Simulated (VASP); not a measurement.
# CsAuF3 (Pm-3m) in VASP: a series of runs

The runs below take CsAuF3 through relaxation of cell and atoms, with PBEsol+D3(BJ), PBEsol.

Everything below comes from runs of VASP 6.6.1. Logs are shortened: lines on timing, memory, paths and dates and some standing lists are left out, and cuts for length are marked.

## (1) The structure

It takes space group Pm-3m (No. 221, cubic). Conventional cell: a = 4.568 Å, b = 4.568 Å, c = 4.568 Å, α = 90.00°, β = 90.00°, γ = 90.00°. Cs (site symmetry m-3m) has 12 F at 3.23 Å as nearest neighbours. Au (site symmetry m-3m) has 6 F at 2.28 Å as nearest neighbours. Around F (site symmetry 4/mmm) lie 2 Au at 2.28 Å.

The cell comes from a database or a generator and needn't be the stable form of this composition.

## (2) Relaxation of cell and atoms, PBEsol+D3(BJ)

Contents of INCAR:

```
SYSTEM = CsAuF3
ALGO     = Normal         ! electronic algorithm
EDIFF    = 1E-6           ! SCF threshold, eV
EDIFFG   = -0.01          ! ionic threshold
ENCUT    = 600            ! plane-wave cutoff, eV
GGA      = PS             ! functional
IBRION   = 2              ! ionic algorithm
ISIF     = 3              ! what is computed and relaxed
ISMEAR   = -1             ! smearing method
IVDW     = 12             ! dispersion correction
LASPH    = .True.         ! aspherical terms in the spheres
LCHARG   = .False.        ! write CHGCAR
LREAL    = .False.        ! projectors in reciprocal space
LWAVE    = .False.        ! write WAVECAR
NELM     = 100            ! most SCF steps
NSW      = 80             ! ionic steps
PREC     = Accurate       ! precision mode
SIGMA    = 0.1            ! smearing width, eV
```

Contents of KPOINTS:

```
k-points
0
Gamma
  3 3 3
  0 0 0
```

Contents of POSCAR:

```
CsAuF3
1.0
    4.5676770000      0.0000000000      0.0000000000
    0.0000000000      4.5676770000      0.0000000000
    0.0000000000      0.0000000000      4.5676770000
Cs Au F
1 1 3
Direct
    0.5000000000      0.5000000000      0.5000000000
    0.0000000000      0.0000000000      0.0000000000
    0.0000000000      0.0000000000      0.5000000000
    0.5000000000      0.0000000000      0.0000000000
    0.0000000000      0.5000000000      0.0000000000
```

Potentials or basis: VASP PAW PBE potentials, release 64 (Cs_sv, Au, F).

Started as:

```sh
$ cat potpaw_PBE.64/Cs_sv/POTCAR potpaw_PBE.64/Au/POTCAR potpaw_PBE.64/F/POTCAR > POTCAR
$ mpirun -np 1 vasp_std > vasp.out
```

OUTCAR:

```text
SYSTEM = CsAuF3
   EDIFF = 1E-6
   EDIFFG = -0.01
   ENCUT = 600
   GGA = PS
   IBRION = 2
   ISIF = 3
   ISMEAR = -1
   IVDW = 12
   LASPH = .True.
   LREAL = .False.
   NELM = 100
   NSW = 80
   PREC = Accurate
 IVDW          = 12

 ion  position               nearest neighbor table
   1  0.500  0.500  0.500-
   2  0.000  0.000  0.000-   3 2.28   4 2.28   5 2.28   3 2.28   5 2.28   4 2.28
   3  0.000  0.000  0.500-   2 2.28   2 2.28
   4  0.500  0.000  0.000-   2 2.28   2 2.28
   5  0.000  0.500  0.000-   2 2.28   2 2.28

  LATTYP: Found a simple cubic cell.
 ALAT       =     4.5676770000

  Lattice vectors:

 A1 = (   4.5676770000,   0.0000000000,   0.0000000000)
 A2 = (   0.0000000000,   4.5676770000,   0.0000000000)
 A3 = (   0.0000000000,   0.0000000000,   4.5676770000)

Analysis of symmetry for initial positions (statically):
=====================================================================
 Subroutine PRICEL returns:
 Original cell was already a primitive cell.

 Routine SETGRP: Setting up the symmetry group for a
 simple cubic supercell.

 Subroutine GETGRP returns: Found 48 space group operations
 (whereof 48 operations were pure point group operations)
 out of a pool of 48 trial point group operations.

The static configuration has the point symmetry O_h .

Analysis of symmetry for dynamics (positions and initial velocities):
=====================================================================
 Subroutine PRICEL returns:
 Original cell was already a primitive cell.

 Routine SETGRP: Setting up the symmetry group for a
 simple cubic supercell.

 Subroutine GETGRP returns: Found 48 space group operations
 (whereof 48 operations were pure point group operations)
 out of a pool of 48 trial point group operations.

The dynamic configuration has the point symmetry O_h .

 Subroutine INISYM returns: Found 48 space group operations
 (whereof 48 operations are pure point group operations),
 and found     1 'primitive' translations

----------------------------------------------------------------------------------------

                                     Primitive cell

  volume of cell :      95.2985

  direct lattice vectors                    reciprocal lattice vectors
     4.567677000  0.000000000  0.000000000     0.218929666  0.000000000  0.000000000
     0.000000000  4.567677000  0.000000000     0.000000000  0.218929666  0.000000000
     0.000000000  0.000000000  4.567677000     0.000000000  0.000000000  0.218929666

  length of vectors
     4.567677000  4.567677000  4.567677000     0.218929666  0.218929666  0.218929666

  position of ions in fractional coordinates (direct lattice)
     0.500000000  0.500000000  0.500000000
     0.000000000  0.000000000  0.000000000
     0.000000000  0.000000000  0.500000000
     0.500000000  0.000000000  0.000000000
     0.000000000  0.500000000  0.000000000

  ion indices of the primitive-cell ions
   primitive index   ion index
                 1           1
                 2           2
                 3           3
                 4           4
                 5           5

----------------------------------------------------------------------------------------

 KPOINTS: k-points

Automatic generation of k-mesh.
 Grid dimensions read from file:
 generate k-points for:    3    3    3

 Generating k-lattice:

  Cartesian coordinates                     Fractional coordinates (reciprocal lattice)
[... 55 lines left out ...]
   EFERMI_NEDOS =   21; number of points for ismear=-14 and -15
   IALGO  =     38    algorithm
   IMIX   =      4    mixing-type and parameters
     AMIX     =   0.40;   BMIX     =  1.00
     AMIX_MAG =   1.60;   BMIX_MAG =  1.00
  volume/ion in A,a.u.               =      19.06       128.62
  Fermi-wavevector in a.u.,A,eV,Ry     =   1.235874  2.335463 20.781316  1.527384
  Thomas-Fermi vector in A             =   2.370505
   LORBIT       =      0    0 simple, 1 ext, 2 COOP (PROOUT), +10 PAW based schemes
   GGA     = PS    functional components
   LHFCALC =     F    Hartree Fock is set to
   AEXX    =    0.0000 exact exchange contribution
   IVDW    =    12    specifies the selected vdW correction
   LEPSILON=     F    determine dielectric tensor
   LRPA    =     F    only Hartree local field effects (RPA)
 conjugate gradient relaxation of ions
 non-spin polarized calculation
  energy-cutoff  :      600.00
  volume of cell :       95.30
 maximum number of plane-waves:      3203
   NGX = 19   NGY = 19   NGZ = 19

--------------------------------------- Ionic step        1  -------------------------------------------

 number of electron      41.0000045 magnetization

 Free energy of the ion-electron system (eV)
  ---------------------------------------------------
  ext. energy  EPLUGINS =         0.00000000
  ---------------------------------------------------
  free energy    TOTEN  =       -18.75166629 eV

  energy without entropy =      -18.60814848  energy(sigma->0) =      -18.67990739

 E-fermi :   1.1893     XC(G=0):  -9.5662

 val. band max:        1.1756673036   @ k =   0.3333   0.3333   0.3333
 cond. band min:       1.1907155490   @ k =   0.3333   0.3333   0.0000
 fundamental gap:      0.0150482454
 Fermi energy:         1.1892659039

 k-point     1 :       0.0000    0.0000    0.0000
  band No.  band energies     occupation
      1     -21.0284      2.00000
      2     -20.7447      2.00000
      3     -20.7447      2.00000
      4     -18.4768      2.00000
      5      -5.5061      2.00000
      6      -5.5061      2.00000
[... 97 lines left out ...]
     23       7.6100      0.00000
     24       7.6100      0.00000

------------------------ aborting loop because EDIFF is reached ----------------------------------------

 Edisp (eV)   -0.74884

 E8    (eV) :    -0.5144

  FORCE on cell =-STRESS in cart. coord.  units (eV):
  Direction    XX          YY          ZZ          XY          YZ          ZX
  --------------------------------------------------------------------------------------
  -------------------------------------------------------------------------------------
  Total      -2.82101    -2.82101    -2.82101     0.00000    -0.00000     0.00000
  in kB     -47.42735   -47.42735   -47.42735     0.00000    -0.00000     0.00000
  external pressure =      -47.43 kB  Pullay stress =        0.00 kB

 VOLUME and BASIS-vectors are now :
 -----------------------------------------------------------------------------
  energy-cutoff  :      600.00
  volume of cell :       95.30
      direct lattice vectors                 reciprocal lattice vectors
     4.567677000  0.000000000  0.000000000     0.218929666  0.000000000  0.000000000
     0.000000000  4.567677000  0.000000000     0.000000000  0.218929666  0.000000000
     0.000000000  0.000000000  4.567677000     0.000000000  0.000000000  0.218929666

 POSITION                                       TOTAL-FORCE (eV/Angst)
 -----------------------------------------------------------------------------------
      2.28384      2.28384      2.28384         0.000000      0.000000      0.000000
      0.00000      0.00000      0.00000         0.000000      0.000000      0.000000
      0.00000      0.00000      2.28384         0.000000      0.000000      0.000000
      2.28384      0.00000      0.00000         0.000000      0.000000      0.000000
      0.00000      2.28384      0.00000         0.000000      0.000000      0.000000
 -----------------------------------------------------------------------------------
    total drift:                                0.000000      0.000000     -0.000000

  FREE ENERGIE OF THE ION-ELECTRON SYSTEM (eV)
  ---------------------------------------------------
  free  energy   TOTEN  =       -19.5005083313 eV

  energy  without entropy=      -19.3569905198  energy(sigma->0) =      -19.42874943

--------------------------------------- Ionic step        2  -------------------------------------------

 number of electron      40.9999977 magnetization

 Free energy of the ion-electron system (eV)
  ---------------------------------------------------
  ext. energy  EPLUGINS =         0.00000000
  ---------------------------------------------------
  free energy    TOTEN  =       -18.80582350 eV

  energy without entropy =      -18.66236559  energy(sigma->0) =      -18.73409455

 E-fermi :   2.2099     XC(G=0): -10.0089

 val. band max:        2.1949215333   @ k =   0.3333   0.3333   0.3333
 cond. band min:       2.2132135654   @ k =   0.3333   0.3333   0.0000
 fundamental gap:      0.0182920321
 Fermi energy:         2.2099111503

 k-point     1 :       0.0000    0.0000    0.0000
  band No.  band energies     occupation
      1     -20.7495      2.00000
      2     -20.3913      2.00000
      3     -20.3913      2.00000
      4     -17.7791      2.00000
      5      -4.9761      2.00000
      6      -4.9761      2.00000
[... 97 lines left out ...]
     23       8.4037      0.00000
     24       8.4037      0.00000

------------------------ aborting loop because EDIFF is reached ----------------------------------------

 Edisp (eV)   -0.81731

 E8    (eV) :    -0.5618

  FORCE on cell =-STRESS in cart. coord.  units (eV):
  Direction    XX          YY          ZZ          XY          YZ          ZX
  --------------------------------------------------------------------------------------
  -------------------------------------------------------------------------------------
  Total       0.00010     0.00010     0.00010    -0.00000    -0.00000     0.00000
  in kB       0.00188     0.00188     0.00188    -0.00000    -0.00000     0.00000
  external pressure =        0.00 kB  Pullay stress =        0.00 kB

 VOLUME and BASIS-vectors are now :
 -----------------------------------------------------------------------------
  energy-cutoff  :      600.00
  volume of cell :       87.73
      direct lattice vectors                 reciprocal lattice vectors
     4.443351278  0.000000000  0.000000000     0.225055355 -0.000000000  0.000000000
     0.000000000  4.443351278  0.000000000    -0.000000000  0.225055355  0.000000000
    -0.000000000 -0.000000000  4.443351278    -0.000000000 -0.000000000  0.225055355

 POSITION                                       TOTAL-FORCE (eV/Angst)
 -----------------------------------------------------------------------------------
      2.22168      2.22168      2.22168         0.000000      0.000000      0.000000
      0.00000      0.00000      0.00000        -0.000000      0.000000      0.000000
     -0.00000     -0.00000      2.22168        -0.000000     -0.000000      0.000000
      2.22168      0.00000      0.00000        -0.000000      0.000000      0.000000
      0.00000      2.22168      0.00000         0.000000      0.000000      0.000000
 -----------------------------------------------------------------------------------
    total drift:                                0.000000      0.000000     -0.000000

  FREE ENERGIE OF THE ION-ELECTRON SYSTEM (eV)
  ---------------------------------------------------
  free  energy   TOTEN  =       -19.6231305478 eV

  energy  without entropy=      -19.4796726289  energy(sigma->0) =      -19.55140159

 reached required accuracy - stopping structural energy minimisation
```

It took 44 s on 1 thread of AMD EPYC 7R13, shared host; peak memory 0.2 GiB.

What came out:

| Property | Result |
| --- | --- |
| Free energy | -19.6231 eV |
| Relaxed volume | 17.55 Å³/atom |
| Relaxed cell | a = 4.443 Å, b = 4.443 Å, c = 4.443 Å, α = 90.00°, β = 90.00°, γ = 90.00° |
| Space group after relaxing (to 0.05 Å) | Pm-3m (No. 221) |
| Energy gained by relaxing | 24.5 meV/atom |
| Ionic steps | 2 |
| Pressure after relaxing | 0.0 GPa |
| Band gap on the k mesh | none (metal or under the smearing width) |
| Dispersion energy per atom | -0.163 eV |

Step by step:
```tsv
step	energy change (eV)	largest force (eV/Å)	pressure (GPa)	volume (Å³)
1	0.0000	0.0000	-4.74	95.30
2	-0.1226	0.0000	0.00	87.73
```

Final structure:
```
CELL_PARAMETERS angstrom
4.44335 0.00000 0.00000
0.00000 4.44335 0.00000
0.00000 0.00000 4.44335
ATOMIC_POSITIONS crystal
Cs 0.50000 0.50000 0.50000
Au 0.00000 0.00000 0.00000
F 0.00000 0.00000 0.50000
F 0.50000 0.00000 0.00000
F 0.00000 0.50000 0.00000
```

Caveat: the k mesh is coarse (spacing up to 0.46 Å⁻¹), so the values aren't converged; the PAW data sets were made with another functional, which shifts forces and pressure a little; an odd number of electrons without spin polarisation forces a metal; a magnetic or distorted state may lie lower; pairwise dispersion overbinds metals, which lowers pressure and volume.

(Part 1 of 2 ends here.)
